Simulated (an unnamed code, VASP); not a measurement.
# Al37Ga12N48 (start site: Al_i (6-fold void)): VASP beside the unnamed code

Wanted: the spread between two codes on one cell, functional and k mesh. The cell is taken from a series of runs on this material, whose earlier steps may have relaxed, scaled, displaced or heated it; both programs get it as it stands.

Program: the unnamed code. Level of theory: plane waves, with VASP 6.6.1 beside it; PBEsol. Results are calculated unless marked as measured.

### 1. The starting structure

The cell holds 97 atoms: 37 Al, 12 Ga and 48 N. Its edges and angles: a = 10.087 Å, b = 9.390 Å, c = 10.836 Å, α = 90.0°, β = 90.0°, γ = 90.0°. It derives from Al3GaN4 (Al3GaN4 (Pm)). Nearest the centre at fractional (0.409, 0.288, 0.022): Al37 at 0.63 Å, N56 at 1.77 Å, Al23 at 1.94 Å, Al27 at 2.12 Å, N61 at 2.29 Å, N75 at 2.31 Å, N64 at 2.39 Å, Al1 at 2.45 Å.

### 2. The unnamed code: single point, PBEsol

The unnamed code runs on its default PAW (the set named soft_2) files.

With cell and atoms fixed, the geometry can't cause a difference; cores, projectors, grids and the points listed under the comparison can.

input.yaml

```yaml
crystal:
  checkpoint: "../qp1.relax.run"
  host: checkpoint
basis:
  ecutwfc: 420
  xc_grid: 2
hamiltonian:
  xc: pbesol
kpoints:
  mp_grid: { grid: [2, 2, 2], shift: [0.5, 0.5, 0.5] }
scf:
  occupations: { method: fermi_dirac, width: 0.01 }
  max_iter: 100
output:
  forces: true
  eigenvalues: true
  charged_corrections: { defect_position: [0.408744, 0.288057, 0.022429] }
checkpoint:
  read: "../qp1.relax.run"
  write: "../qp1.point_neutral.run"
  compress: false
  write_wavefunctions: false
  write_every: 100000
magnetization:
  spin_polarized: true
  initial_magnetization: 1
  spin_locking: { lock_magnetization: hard }
```

On the command line:

```
$ dft run input.yaml --threads 4 --pin off --max-ram 14131MiB --backend cpu --events-out ev --progress --plain --runs-dir out
```

Numbers of over 12 decimals in the logs are rounded to 6 here.

The log of the run:

```text
checkpoint.read: neither the saved density nor the saved orbitals are used: the state is of another total charge, and does not settle where this run's electrons and spins go. The run starts from its atoms. Which states do: the manual's quickstart, A charge series.
crystal.checkpoint: the structure is that of <dir>, a `relax` run, at its step 17: its result, under pbesol at a charge of 1 e; 97 atoms read, 0 with a starting moment; this deck's charge is 0 e; no density is read with it (checkpoint.read); crystal.structure_sha256 for this input is
Engine: dft, aarch64-unknown-linux-gnu
Pseudopotentials: kind: paw
Pseudopotential: Al, paw, valence charge 3, recommended cutoff 420 eV (normal), Al.paw
Pseudopotential: Ga, paw, valence charge 13, recommended cutoff 420 eV (normal), Ga.paw
Pseudopotential: N, paw, valence charge 5, recommended cutoff 420 eV (normal), N.paw
Functional definition: PBEsol
  exchange = pbesol_x
  correlation = pbesol_c
Crystal: 97 atoms, lattice volume = 1026.364 Å³
Basis set: ecut = 420 eV, 20007 PW (Γ), exchange–correlation on 144×128×150 points (8 copies of the dense FFT grid, shifted against one another)
Bands: 351, of which v1, the nominal top of the filled ones, is band 254 counted from 1 (253 counted from 0)
Symmetry: 1 space group operations
Space group: P1 (ITA 1), of the structure as read, at distance tolerance 1.0e-4 Å
Magnetic group: BNS 1.1 (UNI 1), of the structure as read, at distance tolerance 1.0e-4 Å
k-points: 4 of 8 (time reversal used)
Non-local potential: Al, projectors of the file, l = 0: 2, l = 1: 2, l = 2: 1
Non-local potential: Ga, projectors of the file, l = 0: 2, l = 1: 2, l = 2: 3, l = 3: 1
Non-local potential: N, projectors of the file, l = 0: 2, l = 1: 2, l = 2: 1
PAW form: soft (Blöchl's): semilocal exchange-correlation on the pseudo side does not see the compensation charge
PAW frozen core: Al, regenerated for the run's functional, and the local potential with it (the file was generated under x = pbe(κ = 0.804, μ = 0.219515), c = pbe(β = 0.066725))
PAW frozen core: Ga, regenerated for the run's functional, and the local potential with it (the file was generated under x = pbe(κ = 0.804, μ = 0.219515), c = pbe(β = 0.066725))
PAW frozen core: N, regenerated for the run's functional, and the local potential with it (the file was generated under x = pbe(κ = 0.804, μ = 0.219515), c = pbe(β = 0.066725))
PAW one-centre angular grid: Al, 110 points (default); XC on 64 Gauss nodes
PAW one-centre angular grid: Ga, 590 points (default); XC on 64 Gauss nodes
PAW one-centre angular grid: N, 110 points (default); XC on 64 Gauss nodes
Initial density: superposition of atomic densities (chi_scale 0.1, normalization cell, long waves kept (reshape's long-wave potential 0.19 eV rms))
Starting moments: Σ|m| = 1 μB on 97 of 97 sites
Initial wavefunctions: pseudopotential atomic-orbital guess
Functional: x = pbesol(κ = 0.804, μ = 0.123457), c = pbesol(β = 0.046)
SCF iter   1: F=—  HF=-82658.071711 eV  |F-HF|=—  |Δ(HF+E_count)|=         —  Δρ=6.17e-2 (↑6.12e-2 ↓6.17e-2)  dr2=1.73e2  dr2_m=9.39e-3  M=1.000 μB ∫|m|=1.019 μB  β_m=0.30  ethr=3.10e-3  ⟨swp⟩=5.0  Hψ=10520  notcnv=0  defer=496
preconditioner: auto → Resta (q_TF=auto, 2.426 Å⁻¹)  ε∞=3.8  [insulator: Δε(μ)=0.190 eV  Ē_g=15.710 eV  σ=0.010 eV  W_gap=1.00  n_scr=252 (ndim 8)  ℏωp=26.1 eV  f_vac=0.000  D(μ)=0.01/eV (n_scr^D=0)  ε∞_Penn≈3.8]
spin=Collinear: Resta preconditioning applied to the charge; magnetization (m = ρ↑ − ρ↓) channel mixes plain (no charge-response kernel on spin).
SCF iter   2: F=—  HF=-82618.677634 eV  |F-HF|=—  |Δ(HF+E_count)|=    3.94e1  Δρ=3.26e-2 (↑3.20e-2 ↓3.26e-2)  dr2=4.64e1  dr2_m=6.75e-3  M=1.000 μB ∫|m|=1.017 μB  β_m=0.44  ethr=3.10e-3  ⟨swp⟩=2.0  Hψ=5256  notcnv=0  defer=738
SCF iter   3: F=—  HF=-82604.852662 eV  |F-HF|=—  |Δ(HF+E_count)|=    1.38e1  Δρ=1.25e-2 (↑1.22e-2 ↓1.25e-2)  dr2=3.94e0  dr2_m=1.63e-3  M=1.000 μB ∫|m|=1.026 μB  β_m=0.67  ethr=3.10e-3  ⟨swp⟩=4.0  Hψ=4984  notcnv=0  defer=738
SCF iter   4: F=—  HF=-82603.846095 eV  |F-HF|=—  |Δ(HF+E_count)|=    1.01e0  Δρ=1.99e-3 (↑1.99e-3 ↓1.89e-3)  dr2=1.46e-1  dr2_m=3.52e-4  M=1.000 μB ∫|m|=1.037 μB  β_m=0.69  ethr=7.76e-4  ⟨swp⟩=3.5  Hψ=4842  notcnv=0  defer=742
SCF iter   5: F=—  HF=-82603.849887 eV  |F-HF|=—  |Δ(HF+E_count)|=   3.79e-3  Δρ=8.79e-4 (↑8.61e-4 ↓8.79e-4)  dr2=2.11e-2  dr2_m=2.30e-5  M=1.000 μB ∫|m|=1.039 μB  β_m=0.75  ethr=2.88e-5  ⟨swp⟩=4.0  Hψ=4168  notcnv=0  defer=742
SCF iter   6: F=—  HF=-82603.852821 eV  |F-HF|=—  |Δ(HF+E_count)|=   2.93e-3  Δρ=2.94e-4 (↑2.94e-4 ↓2.93e-4)  dr2=3.32e-3  dr2_m=1.41e-6  M=1.000 μB ∫|m|=1.039 μB  β_m=0.72  ethr=4.16e-6  ⟨swp⟩=2.5  Hψ=4136  notcnv=0  defer=742
[...]
k-point 2 ↑: bands = [... 250 lower, 7.6504, 7.6984, 10.2844, 11.9414, 12.3181, 12.4898, 12.6285, 12.8083, ... 93 higher]
  k-point 3 ↓: bands = [... 250 lower, 7.6568, 7.6987, 10.3327, 12.0671, 12.2426, 12.5297, 12.7039, 12.8731, ... 93 higher]
```

The job ended after 5.3 min (4 threads of Arm Neoverse V1, shared host; peak memory 6.7 GiB).

### 3. VASP: single point, PBEsol

The same cell, functional, mesh and smearing now go to VASP, with its own data sets.

Lines of VASP's logs that name or quote its potential files are left out.

INCAR

```
SYSTEM = Al37Ga12N48
PREC = Accurate
ENCUT = 520
EDIFF = 1E-06
NELM = 200
ISMEAR = -1
SIGMA = 0.01
LREAL = Auto
ALGO = Normal
GGA = PS
NBANDS = 328
ISPIN = 2
MAGMOM = 0 0 0 0 0 0 0 0 0 0 0 0 0 0 0 0 0 0 0 0 0 0 0 0 0 0 0.01 0 0 0 0 0 0 0 0 0 0 0 0.01 0 0.01 0 0.01 0 0 0 0 0 0 0.01 0 0.01 0.01 0.01 0 0.03 0.01 0 0 0.01 0.01 0.01 0 0.03 0.01 0.01 0.01 0.01 0.01 0.01 0 0.02 0.01 0 0 0.01 0 0.01 0 0.01 0.01 0.01 0 0.01 0.01 0 0 0.01 0.01 0 0 0.01 0 0.01 0 0.01 0.01
LORBIT = 11
LWAVE = .FALSE.
LCHARG = .FALSE.
ISIF = 2
ISYM = 0
NUPDOWN = 1
LASPH = .TRUE.
GGA_COMPAT = .FALSE.
KPAR = 4
```

POSCAR

```
Al37Ga12N48
1.0
   10.0869203595      0.0000000000      0.0002527838
    0.0000000000      9.3901567821      0.0000000000
   -0.0064481587      0.0000000000     10.8360190400
Al Ga N
37 12 48
Direct
    0.2199409888      0.1435799170      0.0901159741
    0.9993287766      0.1648639153      0.4192292860
[... 2 atom lines left out ...]
    0.9967146742      0.1636748994      0.9118580609
[... 1 atom line left out ...]
    0.2198195666      0.5224063793      0.0900584108
[... 1 atom line left out ...]
    0.0113990857      0.3329792378      0.1664063914
[... 1 atom line left out ...]
    0.9965720190      0.5025140483      0.9118583591
[... 1 atom line left out ...]
    0.2537753842      0.8329620732      0.0855470553
[... 5 atom lines left out ...]
    0.7702647881      0.1583279643      0.0828191670
    0.5024712959      0.1681087134      0.4142421623
    0.5044776235      0.9999348636      0.1664527212
[... 1 atom line left out ...]
    0.5160137697      0.1633439170      0.9207402720
[... 1 atom line left out ...]
    0.7702472592      0.5076058837      0.0829213394
[... 1 atom line left out ...]
    0.5578280738      0.3329680812      0.1547572565
[... 1 atom line left out ...]
    0.5161958380      0.5026793591      0.9208170795
    0.5026589442      0.3330062423      0.6646426871
[... 2 atom lines left out ...]
    0.5044309398      0.6658991741      0.1664531479
[... 1 atom line left out ...]
    0.5017162408      0.8330873829      0.9174378587
[... 1 atom line left out ...]
    0.3643031979      0.3330034209      0.0324324340
    0.2510750117      0.9984957623      0.3367876428
    0.2513538609      0.9993405237      0.8334676483
    0.2435390381      0.3329689908      0.3342098048
    0.2428431875      0.3330012476      0.8234180643
[... 1 atom line left out ...]
    0.2513364294      0.6666997634      0.8336312115
[... 3 atom lines left out ...]
    0.7513206724      0.3330827034      0.8299448024
[... 3 atom lines left out ...]
    0.0391230556      0.1544671555      0.0805213734
    0.3139291710      0.1685671299      0.4180271405
    0.3125910138      0.9991779611      0.1660138601
[... 2 atom lines left out ...]
    0.3118849712      0.1718232315      0.9305533078
[... 2 atom lines left out ...]
    0.0389872351      0.5115361703      0.0804962260
[... 1 atom line left out ...]
    0.2363905305      0.3330224609      0.1547912664
    0.0540564291      0.3331042949      0.8320896162
[... 1 atom line left out ...]
    0.3120373710      0.4942814979      0.9306189773
    0.3130752692      0.3329926759      0.6617581282
[... 3 atom lines left out ...]
    0.3125597300      0.6666868628      0.1658925192
[... 2 atom lines left out ...]
    0.3137933628      0.8331362554      0.9211435564
[... 1 atom line left out ...]
    0.5549011684      0.9988126921      0.3341351854
    0.5860982438      0.1493964490      0.0824573537
[... 2 atom lines left out ...]
    0.5558747945      0.9983564714      0.8315369508
[... 1 atom line left out ...]
    0.8127114774      0.1659213956      0.9141648878
[... 1 atom line left out ...]
    0.5615953626      0.3329440193      0.3293996426
    0.5861079734      0.5164474243      0.0825539531
[... 1 atom line left out ...]
    0.8132513882      0.3329437446      0.1628506710
    0.5574834796      0.3329934627      0.8315011646
[... 1 atom line left out ...]
    0.8125770326      0.5004081633      0.9142059088
[... 2 atom lines left out ...]
    0.5582631559      0.8329129660      0.0834256588
[... 2 atom lines left out ...]
    0.5559374463      0.6677377164      0.8316229585
[... 2 atom lines left out ...]
    0.8126597913      0.6666747234      0.6630017898
```

KPOINTS

```
Points of the shifted mesh
8
Reciprocal
 0.2500000000  0.2500000000  0.2500000000 1
 0.2500000000  0.2500000000  0.7500000000 1
 0.2500000000  0.7500000000  0.2500000000 1
 0.2500000000  0.7500000000  0.7500000000 1
 0.7500000000  0.2500000000  0.2500000000 1
 0.7500000000  0.2500000000  0.7500000000 1
 0.7500000000  0.7500000000  0.2500000000 1
 0.7500000000  0.7500000000  0.7500000000 1
```

The projector-augmented-wave data sets are Al, Ga_d and N (PBE family, release 64).

On the command line:

```
$ mpirun -np 8 vasp_std
```

The log of the run:

```text
[banner, memory and clock lines left out]
running    8 mpi-ranks, on    1 nodes
[...]
|                                                                             |
|           W    W    AA    RRRRR   N    N  II  N    N   GGGG   !!!           |
|           W    W   A  A   R    R  NN   N  II  NN   N  G    G  !!!           |
|           W    W  A    A  R    R  N N  N  II  N N  N  G       !!!           |
|           W WW W  AAAAAA  RRRRR   N  N N  II  N  N N  G  GGG   !            |
|           WW  WW  A    A  R   R   N   NN  II  N   NN  G    G                |
|           W    W  A    A  R    R  N    N  II  N    N   GGGG   !!!           |
|                                                                             |
|     For optimal performance we recommend to set                             |
|       NCORE = 2 up to number-of-cores-per-socket                            |
|     NCORE specifies how many cores store one orbital (NPAR=cpu/NCORE).      |
|     This setting can greatly improve the performance of VASP for DFT.       |
[...]
|                                                                             |
|     You enforced a specific xc type in the INCAR file but a different       |
|     [... a line on the potential file left out ...]
|     I HOPE YOU KNOW WHAT YOU ARE DOING!                                     |
|                                                                             |

 LDA part: xc-table for (Slater+PW92), standard interpolation
 POSCAR, INCAR and KPOINTS ok, starting setup
[...]
entering main loop
       N       E                     dE             d eps       ncg     rms          rms(c)
DAV:   1     0.717353595867E+04    0.71735E+04   -0.18351E+05 10496   0.195E+03
DAV:   2     0.133258479504E+04   -0.58410E+04   -0.54392E+04 10712   0.572E+02
DAV:   3    -0.584089848693E+03   -0.19167E+04   -0.17665E+04 14896   0.244E+02
DAV:   4    -0.808933833553E+03   -0.22484E+03   -0.22137E+03 14784   0.900E+01
[...]
DAV:  16    -0.715922934632E+03   -0.59811E-06   -0.49914E-05 17432   0.536E-02    0.113E-02
DAV:  17    -0.715922938727E+03   -0.40953E-05   -0.37209E-05 11704   0.216E-02    0.648E-03
DAV:  18    -0.715922938938E+03   -0.21048E-06   -0.62870E-06  8648   0.188E-02
   1 F= -.71592294E+03 E0= -.71592292E+03  d E =-.311568E-04  mag=     1.0000
```

OUTCAR, selected parts (step 3):

```text
  FREE ENERGIE OF THE ION-ELECTRON SYSTEM (eV)
  ---------------------------------------------------
  free  energy   TOTEN  =      -715.9229389375 eV

  energy  without entropy=     -715.9229077808  energy(sigma->0) =     -715.92292336

 magnetization (x)
# of ion       s       p       d       tot
------------------------------------------
    1        0.002   0.001   0.000   0.003
    2        0.001   0.000   0.000   0.001
    3        0.001   0.000   0.000   0.001
    4        0.001   0.000   0.000   0.001
    5        0.000   0.000   0.000   0.001
    6        0.001   0.000   0.000   0.001
    7        0.002   0.001   0.000   0.003
    8        0.001   0.000   0.000   0.001
    9        0.001   0.001   0.000   0.002
   10        0.001   0.000   0.000   0.001
   11        0.000   0.000   0.000   0.001
   12        0.001   0.000   0.000   0.001
   13        0.000   0.000   0.000   0.001
[...]
--------------------------------------------------
tot          0.358   0.171   0.001   0.529
```

The run ends at a pressure of 4.20 GPa, with forces up to 0.23 eV/Å.

### 4. Comparison

Known differences besides the potentials themselves: VASP starts from the moments at which the unnamed code ended; the cutoff is 420 eV in the unnamed code and 520 eV in VASP (PREC = Accurate, projectors in real space); the unnamed code makes its cores anew for this functional, VASP keeps those of its PBE data sets. Total energies have different zeros and are not compared.

The two programs side by side:

| quantity | unnamed code | VASP | difference |
| --- | --- | --- | --- |
| total moment, fixed by the input (μB) | 1.00 | 1.00 | 0.00 |

Forces on 9 of the 97 atoms, those with the largest forces and the largest differences (eV/Å; atoms numbered as in POSCAR):

| atom | unnamed code x, y, z | VASP x, y, z |
| --- | --- | --- |
| Ga39 | 0.045, 0.091, 0.174 | 0.039, 0.084, 0.174 |
| Ga43 | 0.050, -0.085, 0.166 | 0.046, -0.076, 0.165 |
| N54 | -0.179, -0.045, -0.066 | -0.173, -0.046, -0.068 |
| N61 | -0.195, -0.001, 0.053 | -0.208, -0.001, 0.079 |
| N62 | -0.244, 0.001, -0.041 | -0.231, 0.001, -0.040 |
| N65 | 0.074, 0.001, -0.226 | 0.068, 0.002, -0.210 |
| N70 | -0.183, 0.044, -0.067 | -0.177, 0.046, -0.070 |
| N80 | -0.004, -0.028, 0.043 | -0.020, -0.026, 0.029 |
| N88 | -0.002, 0.005, 0.039 | -0.017, 0.004, 0.026 |

The forces differ by 6.0 meV/Å r.m.s., which is 9.9 % of the r.m.s. force of 0.061 eV/Å (both taken over all components).

### 5. Summary of results

- r.m.s. force difference (single point, PBEsol): 6.0 meV/Å

**Reading.** The r.m.s. force difference is 6.0 meV/Å (single point, PBEsol), within the 12 meV/Å picked in this series as the mark of a large difference. How closely two codes agree says nothing of how well the functional describes the real material.

[Lines on the potential files, build, host, timing and source positions are cut from VASP's logs without a mark.]

[Logs are printed without paths, hosts, clocks, repeated set-up lines and the standing remarks that a program may print on its own settings, such as how far it seeks lower states.]

[Hosts, paths, dates, database ids (printed as entryN), source tags and the programs' standing remarks are cut or masked in the printed files.]

[VASP runs that did not converge can be left out without a line of their own.]
